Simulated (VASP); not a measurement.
# NaCl: molecular dynamics with a thermostat

NaCl, Fm-3m (no. 225), 8 atoms in the cell. PBE, molecular dynamics; PAW potentials Cl, Na (PBE set).

Ensemble: NVT; Temperature set (K): 600.

## Input

INCAR:
```
  ALGO = Normal
  ANDERSEN_PROB = 0.05
  EDIFF = 1E-5
  ENCUT = 260
  GGA = PE
  IBRION = 0
  ISIF = 2
  ISMEAR = 0
  ISYM = 0
  KPAR = 2
  LASPH = T
  LCHARG = F
  LREAL = Auto
  LWAVE = F
  MDALGO = 1
  NELM = 60
  NELMIN = 4
  NSW = 80
  POTIM = 2.0
  PREC = Normal
  RANDOM_SEED = 92411 0 0
  SIGMA = 0.05
  TEBEG = 600
  TEEND = 600
```

KPOINTS:
```
k-points
0
Monkhorst-Pack
  2 2 2
```

POSCAR:
```
NaCl
1.0
    5.5881264354      0.0000000000      0.0000000000
    0.0000000000      5.5881264354      0.0000000000
    0.0000000000      0.0000000000      5.5881264354
Cl Na
4 4
Direct
    0.5000000000      0.0000000000      0.0000000000
    0.5000000000      0.5000000000      0.5000000000
    0.0000000000      0.0000000000      0.5000000000
    0.0000000000      0.5000000000      0.0000000000
    0.0000000000      0.0000000000      0.0000000000
    0.0000000000      0.5000000000      0.5000000000
    0.5000000000      0.0000000000      0.5000000000
    0.5000000000      0.5000000000      0.0000000000
```

Commands:
```
cat potpaw_PBE.64/Cl/POTCAR potpaw_PBE.64/Na/POTCAR > POTCAR
mpirun -np 2 vasp_std > vasp.out
```

## Result

- Mean temperature (K): 511
- Rise of the mean potential energy above the start (meV/atom): 42.8
- Electronic steps per ionic step after the first: 4.4

Course of the run:

| Time (fs) | Temperature (K) | Potential energy less the first (meV/atom) |
|---|---|---|
| 2 | 600 | 0.0 |
| 14 | 564 | 7.1 |
| 26 | 542 | 25.9 |
| 38 | 343 | 47.1 |
| 50 | 391 | 61.2 |
| 62 | 366 | 57.7 |
| 74 | 373 | 48.8 |
| 88 | 557 | 43.7 |
| 100 | 603 | 49.2 |
| 112 | 363 | 58.1 |
| 124 | 424 | 57.2 |
| 136 | 655 | 47.9 |
| 148 | 732 | 39.1 |
| 160 | 685 | 35.5 |

REPORT:
```
MDALGO =   1
         ANDERSEN_PROB =  0.05000000
               SCALING =       0
                 CNEXP =     9.000   14.000
           RANDOM_SEED =             92411                0                0

   original number of atomic DOF:         21
   number of independent constraints:      0
   number of active DOF:                  21

========================================
         MD step No.       1
========================================

  Atomic velocities initialized by STEP_tb

  >Energies
                    E_tot             E_pot             E_kin               EPS                ES
   e_b>   -0.26689077E+02   -0.27231971E+02    0.54289445E+00    0.00000000E+00    0.00000000E+00

  >Temperature
               T_sim     T_inst
   tmprt>    600.000    599.999

  >Thermostat, num. of collisions:                0

           RANDOM_SEED =             92411              102                0

[... steps left out ...]

========================================
         MD step No.      80
========================================

  >Energies
                    E_tot             E_pot             E_kin               EPS                ES
   e_b>   -0.26327934E+02   -0.26947894E+02    0.61995990E+00    0.00000000E+00    0.00000000E+00

  >Temperature
               T_sim     T_inst
   tmprt>    600.000    685.171

  >Thermostat, num. of collisions:                0

           RANDOM_SEED =             92411             5000                0
```

OSZICAR:
```
N       E                     dE             d eps       ncg     rms          rms(c)
DAV:   1     0.160588536655E+03    0.16059E+03   -0.82099E+03   184   0.677E+02
DAV:   2    -0.953620321410E+01   -0.17012E+03   -0.16201E+03   252   0.188E+02
DAV:   3    -0.274294859275E+02   -0.17893E+02   -0.17824E+02   208   0.689E+01
DAV:   4    -0.279746984643E+02   -0.54521E+00   -0.54464E+00   203   0.146E+01
DAV:   5    -0.279971707981E+02   -0.22472E-01   -0.22470E-01   227   0.281E+00    0.539E+00
DAV:   6    -0.272670490294E+02    0.73012E+00   -0.16017E+00   198   0.563E+00    0.436E+00
DAV:   7    -0.272148071342E+02    0.52242E-01   -0.42853E-01   264   0.290E+00    0.260E+00
DAV:   8    -0.272311946432E+02   -0.16388E-01   -0.30599E-02   208   0.128E+00    0.366E-01
DAV:   9    -0.272312294489E+02   -0.34806E-04   -0.49506E-04   196   0.144E-01    0.196E-01
DAV:  10    -0.272320281195E+02   -0.79867E-03   -0.20537E-03   208   0.251E-01    0.707E-02
DAV:  11    -0.272319756368E+02    0.52483E-04   -0.11489E-04   200   0.531E-02    0.219E-02
DAV:  12    -0.272319714261E+02    0.42106E-05   -0.26050E-05   168   0.240E-02
[... left out ...]
     77 T=   646. E= -.26360989E+02 F= -.26945958E+02 E0= -.26945958E+02  EK= 0.58497E+00 SP= 0.00E+00 SK= 0.00E+00
     79 T=   686. E= -.26327901E+02 F= -.26948520E+02 E0= -.26948520E+02  EK= 0.62062E+00 SP= 0.00E+00 SK= 0.00E+00
[... last step whole ...]
       N       E                     dE             d eps       ncg     rms          rms(c)
DAV:   1    -0.269478500522E+02    0.67515E-03   -0.77136E-04   263   0.211E+00    0.269E-02
DAV:   2    -0.269478949718E+02   -0.44920E-04   -0.57556E-04   208   0.131E-01    0.274E-02
DAV:   3    -0.269478950244E+02   -0.52585E-07   -0.12094E-05   144   0.269E-02    0.182E-02
DAV:   4    -0.269478942154E+02    0.80897E-06   -0.48567E-06   144   0.156E-02
     80 T=   685. E= -.26327934E+02 F= -.26947894E+02 E0= -.26947894E+02  EK= 0.61996E+00 SP= 0.00E+00 SK= 0.00E+00
```

Limits: 160 fs of 8 atoms are too short for converged averages.

VASP 6.6.1 took 84 s on 2 cores (Intel Xeon 6975P-C (Granite Rapids)), a shared host.
